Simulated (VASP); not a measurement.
# TaAs: energy above the lowest point against volume scale, fitted and tested on a withheld row

System: TaAs, 2 Ta and 2 As in the cell, space group I4_1md. From the study “TaAs: structure and properties in VASP”.

Method: BLYP with D4; plane waves and PAW (Ta_pv, As) (VASP 6.6.1). Settings shared by all rows: PAW datasets (Ta_pv, As), PAW release PBE 64, 9×9×9 k-mesh, ENCUT 400 eV, ISMEAR 0, SIGMA 0.05 eV. Spin-orbit coupling is left out, and with elements this heavy it would split and shift bands near the edges, and it can change the kind of a small gap. No search among competing phases was made, and a listed structure need not be the one stable at ambient conditions. All values are for a static lattice at zero temperature.

Results; the value marked ? is withheld:

```tsv
volume scale	energy above the lowest point (meV/atom)
0.94	?
0.96	16.79
0.98	4.13
1	0.00
1.02	3.49
1.04	13.83
1.06	30.29
```

**Question.** Choose a law, fit it, and give the withheld energy above the lowest point (volume scale = 0.94).

**Law.** Energy against volume follows the Birch–Murnaghan form, which is a polynomial in the Eulerian strain: third order, a cubic in t = (V/1)^(−2/3) − 1. In symbols, E = c0 + c1 t + c2 t² + c3 t³, with energy above the lowest point in meV/atom.

**Fit.** Least squares on 6 rows gives c0 = -0.0035755, c1 = 13.4403, c2 = 21427.2 and c3 = 5419.3.

```tsv
volume scale	t	computed	fit	computed − fit
0.96	0.027588	16.79	16.790	0.000
0.98	0.01356	4.13	4.132	-0.002
1	0	0.00	-0.004	0.004
1.02	-0.013115	3.49	3.493	-0.003
1.04	-0.025808	13.83	13.828	0.002
1.06	-0.038101	30.29	30.290	0.000
```

The slope vanishes at t = -3.14e-4, so the minimum lies at V = 1 × (1 + t)^(−3/2) = 1.

Shape and fractional positions are held, so this modulus can lie above that of a cell free to relax.

**Prediction.** At volume scale = 0.94, t = 0.042113, so the law predicts 38.968 meV/atom. The computed value is 38.94 meV/atom, 0.028 below the prediction. The row lies beyond the fitted rows, so this is an extrapolation. The miss is 12 times the rms residual of the fit, 0.002.

Wall times in the study that this comes from, which may hold more runs than are used here (VASP, SCF, BLYP+D4, TaAs, 4 atoms, k-mesh 9×9×9, cutoff 400 eV): 7 runs, 2.1 to 3.8 min each, on 2 MPI ranks of AMD EPYC 7R43 (Zen 3), shared host.

[Lines on the potential files, build, host, timing and source positions are cut from VASP's logs without a mark.]

[Logs are printed without paths, hosts, clocks, repeated set-up lines and the standing remarks that a program may print on its own settings, such as how far it seeks lower states.]

[Hosts, paths, dates, database ids (printed as entryN), source tags and the programs' standing remarks are cut or masked in the printed files.]

[A measured line is paired with the nearest computed mode of its activity, which favours agreement.]

[In band tables of VASP the shares of atoms and orbitals are scaled to a sum of 1 inside the atoms' spheres.]
